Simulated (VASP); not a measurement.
# Relaxed cell of YSi2Ir2 with and without spin-orbit coupling

Does spin-orbit coupling change the relaxed cell of YSi2Ir2? The starting structure is a computed structure from the Materials Project. The first relaxation on each setting starts from this cell expanded by 3 % in volume.

Method: Kohn-Sham DFT with plane waves and PAW; PBEsol and PBEsol + spin-orbit coupling, in VASP 6.6.1.

## Step 1: The starting structure

The structure is tetragonal, space group I4/mmm (No. 139). Conventional cell: a = 4.068 Å, b = 4.068 Å, c = 9.926 Å, α = 90.00°, β = 90.00°, γ = 90.00°. Ir has 4 Si at 2.40 Å and 4 Ir at 2.88 Å and 4 Y at 3.21 Å nearest. Nearest to Y lie 10 Si at 3.12 to 3.75 Å and 8 Ir at 3.21 Å. Nearest to Si lie 4 Ir at 2.40 Å and 1 Si at 2.42 Å and 5 Y at 3.12 to 3.75 Å. Farther neighbours are not listed.

As a file:

```cif
data_structure
_symmetry_space_group_name_H-M 'I4/mmm'
_symmetry_Int_Tables_number 139
_cell_length_a 4.0681
_cell_length_b 4.0681
_cell_length_c 9.9257
_cell_angle_alpha 90.000
_cell_angle_beta 90.000
_cell_angle_gamma 90.000
_cell_volume 164.27
loop_
_atom_site_label
_atom_site_type_symbol
_atom_site_symmetry_multiplicity
_atom_site_Wyckoff_symbol
_atom_site_fract_x
_atom_site_fract_y
_atom_site_fract_z
_atom_site_occupancy
Ir1 Ir 4 d 0.50000 0.00000 0.25000 1
Y1 Y 2 a 0.00000 0.00000 0.00000 1
Si1 Si 4 e 0.00000 0.00000 0.37801 1
```

## Step 2: Relaxation without spin-orbit coupling

This run starts from the cell of an earlier relaxation, which isn't shown; the restart sets up the plane waves anew.

Input file INCAR:

```
SYSTEM = YSi2Ir2
PREC = Accurate
ENCUT = 450
EDIFF = 1E-06
NELM = 100
ISMEAR = 1
SIGMA = 0.15
LREAL = .FALSE.
ALGO = Normal
GGA = PS
NBANDS = 24
LASPH = .TRUE.
LORBIT = 11
LWAVE = .FALSE.
LCHARG = .FALSE.
KPAR = 8
IBRION = 2
NSW = 50
ISIF = 3
EDIFFG = -0.006
```

Input file POSCAR:

```
YSi2Ir2
1.0
   -2.0198033476      2.0198033476      4.9573605173
    2.0198033476     -2.0198033476      4.9573605173
    2.0198033476      2.0198033476     -4.9573605173
Ir Y Si
2 1 2
Direct
    0.2500000000      0.7500000000      0.5000000000
    0.7500000000      0.2500000000      0.5000000000
    0.0000000000      0.0000000000      0.0000000000
    0.3789729166      0.3789729166      0.0000000000
    0.6210270834      0.6210270834      0.0000000000
```

Input file KPOINTS:

```
Automatic mesh
0
Gamma
8 8 8
0 0 0
```

The projector-augmented-wave data sets are Ir, Y_sv and Si (PBE family, release 64).

On the command line:

```sh
$ mpirun -np 8 vasp_std
```

Log:

```text
[banner, memory and clock lines left out]
running    8 mpi-ranks, on    1 nodes
 distrk:  each k-point on    1 cores,    8 groups
 distr:  one band on    1 cores,    1 groups

 POSCAR found type information on POSCAR IrY Si
 POSCAR found :  3 types and       5 ions
|                                                                             |
|           W    W    AA    RRRRR   N    N  II  N    N   GGGG   !!!           |
|           W    W   A  A   R    R  NN   N  II  NN   N  G    G  !!!           |
|           W    W  A    A  R    R  N N  N  II  N N  N  G       !!!           |
|           W WW W  AAAAAA  RRRRR   N  N N  II  N  N N  G  GGG   !            |
|           WW  WW  A    A  R   R   N   NN  II  N   NN  G    G                |
|           W    W  A    A  R    R  N    N  II  N    N   GGGG   !!!           |
|                                                                             |
|     For optimal performance we recommend to set                             |
|       NCORE = 2 up to number-of-cores-per-socket                            |
|     NCORE specifies how many cores store one orbital (NPAR=cpu/NCORE).      |
|     This setting can greatly improve the performance of VASP for DFT.       |
|     The default, NCORE=1 might be grossly inefficient on modern             |
|     multi-core architectures or massively parallel machines. Do your        |
|     Unfortunately you need to use the default for GW and RPA                |
|     calculations (for HF NCORE is supported but not extensively tested      |
|     yet).                                                                   |
|                                                                             |

|                                                                             |
|               ----> ADVICE to this user running VASP <----                  |
|                                                                             |
|     You enforced a specific xc type in the INCAR file but a different       |
|     [... a line on the potential file left out ...]
|     I HOPE YOU KNOW WHAT YOU ARE DOING!                                     |
|                                                                             |

 LDA part: xc-table for (Slater+PW92), standard interpolation
 POSCAR, INCAR and KPOINTS ok, starting setup
 FFT: planning ... GRIDC
 FFT: planning ... GRID_SOFT
 FFT: planning ... GRID
 WAVECAR not read
 entering main loop
       N       E                     dE             d eps       ncg     rms          rms(c)
DAV:   1     0.239008653854E+03    0.23901E+03   -0.15387E+04  2832   0.130E+03
DAV:   2    -0.255419410357E+02   -0.26455E+03   -0.25292E+03  2856   0.367E+02
DAV:   3    -0.452857638688E+02   -0.19744E+02   -0.19329E+02  4096   0.837E+01
DAV:   4    -0.460181809393E+02   -0.73242E+00   -0.73101E+00  4400   0.174E+01
DAV:   5    -0.460350898408E+02   -0.16909E-01   -0.16906E-01  4104   0.210E+00    0.383E+01
DAV:   6    -0.440397539826E+02    0.19953E+01   -0.85265E+00  4640   0.244E+01    0.195E+01
DAV:   7    -0.437218845216E+02    0.31787E+00   -0.22373E+00  4512   0.104E+01    0.125E+01
DAV:   8    -0.436339810116E+02    0.87904E-01   -0.61019E-01  4432   0.681E+00    0.258E+00
DAV:   9    -0.436230637058E+02    0.10917E-01   -0.67340E-02  3680   0.171E+00    0.523E-01
DAV:  10    -0.436228392005E+02    0.22451E-03   -0.68041E-03  4232   0.667E-01    0.184E-01
DAV:  11    -0.436227892044E+02    0.49996E-04   -0.55305E-04  4240   0.176E-01    0.106E-01
DAV:  12    -0.436227881750E+02    0.10294E-05   -0.52277E-05  4064   0.613E-02    0.199E-02
DAV:  13    -0.436227873045E+02    0.87054E-06   -0.62701E-06  3888   0.178E-02
   1 F= -.43622787E+02 E0= -.43621598E+02  d E =-.436228E+02
 curvature:   0.00 expect dE= 0.000E+00 dE for cont linesearch  0.000E+00
 trial: gam= 0.00000 g(F)=  0.270E-07 g(S)=  0.105E-04 ort = 0.000E+00 (trialstep = 0.100E+01)
 search vector abs. value=  0.105E-04
 reached required accuracy - stopping structural energy minimisation
```

Elapsed: 12 s, on 8 MPI ranks of Intel Xeon 6975P-C (Granite Rapids), shared host; peak memory 2.7 GiB.

Lines that name or quote the potential files are left out of all logs, and their timing lines are given in words.

Parts of OUTCAR (step 2):

```text
ion  position               nearest neighbor table
   1  0.250  0.750  0.500-   4 2.39   5 2.39   4 2.39   5 2.39   2 2.86   2 2.86   2 2.86   2 2.86
                             3 3.20   3 3.20   3 3.20   3 3.20
   2  0.750  0.250  0.500-   4 2.39   5 2.39   4 2.39   5 2.39   1 2.86   1 2.86   1 2.86   1 2.86
                             3 3.20   3 3.20   3 3.20   3 3.20
   3  0.000  0.000  0.000-   5 3.10   5 3.10   5 3.10   4 3.10   5 3.10   4 3.10   4 3.10   4 3.10
                             1 3.20   2 3.20   2 3.20   1 3.20   2 3.20   1 3.20   1 3.20   2 3.20
   4  0.379  0.379  0.000-   1 2.39   2 2.39   1 2.39   2 2.39   5 2.40   3 3.10   3 3.10   3 3.10
                             3 3.10
   5  0.621  0.621  0.000-   1 2.39   2 2.39   1 2.39   2 2.39   4 2.40   3 3.10   3 3.10   3 3.10
                             3 3.10

  LATTYP: Found a body centered tetragonal cell.
 ALAT       =     4.0396066952
 C/A-ratio  =     2.4543778102

 Subroutine GETGRP returns: Found 16 space group operations
 (whereof 16 operations were pure point group operations)

The static configuration has the point symmetry D_4h.

 Found     59 irreducible k-points:

   k-points           NKPTS =     59   k-points in BZ     NKDIM =     59   number of bands    NBANDS=     24

   dimension x,y,z NGX =    40 NGY =   40 NGZ =   40
   dimension x,y,z NGXF=    80 NGYF=   80 NGZF=   80

   ENCUT  =  450.0 eV  33.07 Ry    5.75 a.u.   9.90  9.90  9.90*2*pi/ulx,y,z

   NELECT =      37.0000    total number of electrons

 k-points in reciprocal lattice and weights: Automatic mesh
   0.00000000  0.00000000  0.00000000       0.002
   0.12500000  0.00000000  0.00000000       0.016
   0.25000000  0.00000000  0.00000000       0.016
   0.37500000  0.00000000 -0.00000000       0.016
   0.50000000  0.00000000  0.00000000       0.008
   0.12500000  0.12500000  0.00000000       0.016
   0.25000000  0.12500000 -0.00000000       0.031
   0.37500000  0.12500000  0.00000000       0.031
   0.50000000  0.12500000  0.00000000       0.031
[...]
-0.37500000 -0.37500000  0.37500000       0.004
   0.50000000  0.50000000  0.50000000       0.002

 average (electrostatic) potential at core
       1 -50.0609       2 -50.0609       3 -31.8899       4 -80.8127       5 -80.8127

 E-fermi :   8.3659

 k-point     1 :       0.0000    0.0000    0.0000
  band No.  band energies     occupation
    ...
     15       6.2145      2.00000
     16       7.2434      2.00000
     17       7.2434      2.00000
     18       7.2944      2.00000
     19       7.7086      2.00000
     20       9.1009     -0.00000
     21      10.6867     -0.00000
     22      10.6867     -0.00000
     23      11.0056     -0.00000
     24      12.0159      0.00000

 k-point     2 :       0.1250    0.0000    0.0000
  band No.  band energies     occupation
    ...
     15       6.3516      2.00000
     16       6.9622      2.00000
     17       7.0941      2.00000
     18       7.1364      2.00000
     19       7.7476      2.00000
     20       9.2368     -0.00000
     21       9.8529     -0.00000
     22      10.4250     -0.00000
     23      12.1564      0.00000
     24      12.3913      0.00000

 k-point     3 :       0.2500    0.0000    0.0000
  band No.  band energies     occupation
    ...
     15       6.3277      2.00000
     16       6.3649      2.00000
     17       6.5099      2.00000
     18       7.0328      2.00000
     19       8.0708      2.01774
     20       8.8685     -0.00002
     21      10.0027     -0.00000
     22      10.4549     -0.00000
     23      12.7527      0.00000
     24      12.9937      0.00000

  Total       -0.0174086     -0.0174086     -0.0218425      0.0000000      0.0000000      0.0000000
  in kB       -0.3447827     -0.3447827     -0.4325977      0.0000000      0.0000000      0.0000000
  external PRESSURE =      -0.3740544 kB  Pullay stress =       0.0000000 kB

  energy-cutoff  :      450.00
  volume of cell :       80.90
      direct lattice vectors                 reciprocal lattice vectors
    -2.019803348  2.019803348  4.957360517     0.000000000  0.247548852  0.100860125
     2.019803348 -2.019803348  4.957360517     0.247548852  0.000000000  0.100860125
     2.019803348  2.019803348 -4.957360517     0.247548852  0.247548852  0.000000000

 POSITION                                       TOTAL-FORCE (eV/Angst)
 -----------------------------------------------------------------------------------
      2.01980      0.00000      2.47868         0.000000      0.000000      0.000000
      0.00000      2.01980      2.47868         0.000000      0.000000      0.000000
      0.00000      0.00000      0.00000         0.000000      0.000000      0.000000
      0.00000      0.00000      3.75741        -0.000000     -0.000000     -0.000529
      0.00000      0.00000      6.15731         0.000000      0.000000      0.000529
 -----------------------------------------------------------------------------------
    total drift:                                0.000000     -0.000000     -0.000000

  FREE ENERGIE OF THE ION-ELECTRON SYSTEM (eV)
  ---------------------------------------------------
  free  energy   TOTEN  =       -43.6227873045 eV

  energy  without entropy=      -43.6192187482  energy(sigma->0) =      -43.62159779

 reached required accuracy - stopping structural energy minimisation

 total charge
# of ion       s       p       d       f       tot
--------------------------------------------------
    1        0.672   0.739   7.218   0.000   8.629
    2        0.672   0.739   7.218   0.000   8.629
    3        2.170   6.370   1.014   0.048   9.602
    4        0.732   0.932   0.000   0.000   1.664
    5        0.732   0.932   0.000   0.000   1.664
--------------------------------------------------
tot          4.979   9.712  15.449   0.048  30.189

[... 3 further parts left out ...]
```

This run has no spin polarisation. Its electron count is odd, so without a moment it is a metal by construction. The PAW data sets were made with PBE, which is usual practice but a small mismatch for other functionals. The run keeps the 16 symmetry operations of its start, so it cannot find a distortion of lower symmetry.

Without spin-orbit coupling the relaxed cell holds 16.179 Å³ an atom, with a = 4.040 Å and c = 9.915 Å.

## Step 3: Relaxation with spin-orbit coupling

Against step 2 the input has LNONCOLLINEAR = .TRUE., MAGMOM = 0 0 0 0 0 0 0 0 0 0 0 0 0 0 0, GGA_COMPAT = .FALSE. and LSORBIT = .TRUE. (also changed: NBANDS and LMAXMIX). This run starts from the cell of an earlier relaxation, which isn't shown; the restart sets up the plane waves anew.

INCAR: that of step 2 with these lines changed.

```diff
@@ -10,4 +10,9 @@
 GGA = PS
-NBANDS = 24
+LNONCOLLINEAR = .TRUE.
+MAGMOM = 0 0 0 0 0 0 0 0 0 0 0 0 0 0 0
+NBANDS = 48
+GGA_COMPAT = .FALSE.
 LASPH = .TRUE.
+LSORBIT = .TRUE.
+LMAXMIX = 4
 LORBIT = 11
```

Input file POSCAR:

```
YSi2Ir2
1.0
   -2.0196891989      2.0196891989      4.9570074203
    2.0196891989     -2.0196891989      4.9570074203
    2.0196891989      2.0196891989     -4.9570074203
Ir Y Si
2 1 2
Direct
    0.2500000000      0.7500000000      0.5000000000
    0.7500000000      0.2500000000      0.5000000000
    0.0000000000      0.0000000000      0.0000000000
    0.3791742794      0.3791742794      0.0000000000
    0.6208257206      0.6208257206      0.0000000000
```

KPOINTS is that of step 2.

On the command line:

```sh
$ mpirun -np 8 vasp_ncl
```

Log:

```text
[banner, memory and clock lines left out]
running    8 mpi-ranks, on    1 nodes
[...]
[... a notice as in an earlier step ...]

 [... a notice as in an earlier step ...]

 LDA part: xc-table for (Slater+PW92), standard interpolation
 POSCAR, INCAR and KPOINTS ok, starting setup
[...]
entering main loop
       N       E                     dE             d eps       ncg     rms          rms(c)
DAV:   1     0.265459963359E+03    0.26546E+03   -0.15130E+04  5664   0.133E+03
DAV:   2    -0.215461571245E+02   -0.28701E+03   -0.27239E+03  5664   0.395E+02
DAV:   3    -0.452602753648E+02   -0.23714E+02   -0.22690E+02  8336   0.963E+01
DAV:   4    -0.467028767226E+02   -0.14426E+01   -0.14346E+01  8968   0.222E+01
[...]
DAV:  12    -0.443440317094E+02    0.27882E-05   -0.17841E-04  7640   0.809E-02    0.960E-02
DAV:  13    -0.443440331466E+02   -0.14372E-05   -0.12697E-05  8408   0.248E-02    0.205E-02
DAV:  14    -0.443440327830E+02    0.36366E-06   -0.57526E-06  7272   0.117E-02
   1 F= -.44344033E+02 E0= -.44342634E+02  d E =-.443440E+02  mag=    -0.0000     0.0000     0.0000
[...]
reached required accuracy - stopping structural energy minimisation
```

It took 68 s on 8 MPI ranks; peak memory 5.6 GiB.

From OUTCAR (step 3):

```text
  Total       -0.0191160     -0.0191160     -0.0050903      0.0000000      0.0000000      0.0000000
  in kB       -0.3786682     -0.3786682     -0.1008333      0.0000000      0.0000000      0.0000000
  external PRESSURE =      -0.2860565 kB  Pullay stress =       0.0000000 kB

 POSITION                                       TOTAL-FORCE (eV/Angst)
 -----------------------------------------------------------------------------------
      2.01969      0.00000      2.47850         0.000000      0.000000      0.000000
      0.00000      2.01969      2.47850         0.000000      0.000000      0.000000
      0.00000      0.00000      0.00000         0.000000      0.000000      0.000000
      0.00000      0.00000      3.75914        -0.000000     -0.000000     -0.001147
      0.00000      0.00000      6.15488        -0.000000     -0.000000      0.001147
 -----------------------------------------------------------------------------------
    total drift:                                0.000000     -0.000000     -0.000000

  FREE ENERGIE OF THE ION-ELECTRON SYSTEM (eV)
  ---------------------------------------------------
  free  energy   TOTEN  =       -44.3440327830 eV

  energy  without entropy=      -44.3398372631  energy(sigma->0) =      -44.34263428

 magnetization (x)
# of ion       s       p       d       f       tot
--------------------------------------------------
    1        0.000   0.000   0.000   0.000   0.000
    2        0.000   0.000   0.000   0.000   0.000
    3        0.000   0.000   0.000   0.000   0.000
    4       -0.000  -0.000   0.000   0.000  -0.000
    5       -0.000  -0.000   0.000   0.000  -0.000
--------------------------------------------------
tot          0.000  -0.000   0.000   0.000   0.000

 magnetization (y)
# of ion       s       p       d       f       tot
--------------------------------------------------
    1       -0.000   0.000  -0.000   0.000  -0.000
    2       -0.000   0.000  -0.000   0.000  -0.000
    3        0.000   0.000   0.000   0.000   0.000
    4        0.000   0.000   0.000   0.000   0.000
    5        0.000   0.000   0.000   0.000   0.000
--------------------------------------------------
tot         -0.000   0.000  -0.000   0.000  -0.000

 magnetization (z)
# of ion       s       p       d       f       tot
--------------------------------------------------
    1        0.000   0.000   0.000   0.000   0.000
    2        0.000   0.000   0.000   0.000   0.000
    3        0.000   0.000  -0.000   0.000  -0.000
    4        0.000   0.000   0.000   0.000   0.000
    5        0.000   0.000   0.000   0.000   0.000
--------------------------------------------------
tot          0.000   0.000  -0.000   0.000  -0.000

[... 1 part as in an earlier step ...]

[... 3 further parts left out ...]
[key lines of the parts left out:]
E-fermi :   8.3787
```

With spin-orbit coupling the relaxed cell holds 16.176 Å³ an atom, with a = 4.039 Å and c = 9.914 Å.

## Step 4: All runs side by side

```csv
run,volume (Å³/atom),a (Å),c (Å),pressure left (GPa),core minutes
without spin-orbit coupling,16.179,4.0396,9.9147,-0.037,9.12
with spin-orbit coupling,16.176,4.0394,9.914,-0.029,48.1
```

Core minutes are wall time times ranks, summed over the relaxations behind a row (those for a bulk modulus apart), on shared hosts.

## Step 5: Results

- volume without spin-orbit coupling: 16.179 Å³/atom
- volume with spin-orbit coupling: 16.176 Å³/atom

In words: The run with spin-orbit coupling gives a volume -0.02 % from the one without (a -0.01 % and c -0.01 %). The relaxations stop with -0.037 and -0.029 GPa left; at a bulk modulus of 50 GPa, to name a scale, that difference alone shifts the volume by 0.02 %. The k mesh isn't tested here. GGA_COMPAT also differs between the two, which alone can make a change this small. Further runs on this material are not shown.

[Lines on the potential files, build, host, timing and source positions are cut from VASP's logs without a mark.]

[Logs are printed without paths, hosts, clocks, repeated set-up lines and the standing remarks that a program may print on its own settings, such as how far it seeks lower states.]

[Hosts, paths, dates, database ids (printed as entryN), source tags and the programs' standing remarks are cut or masked in the printed files.]
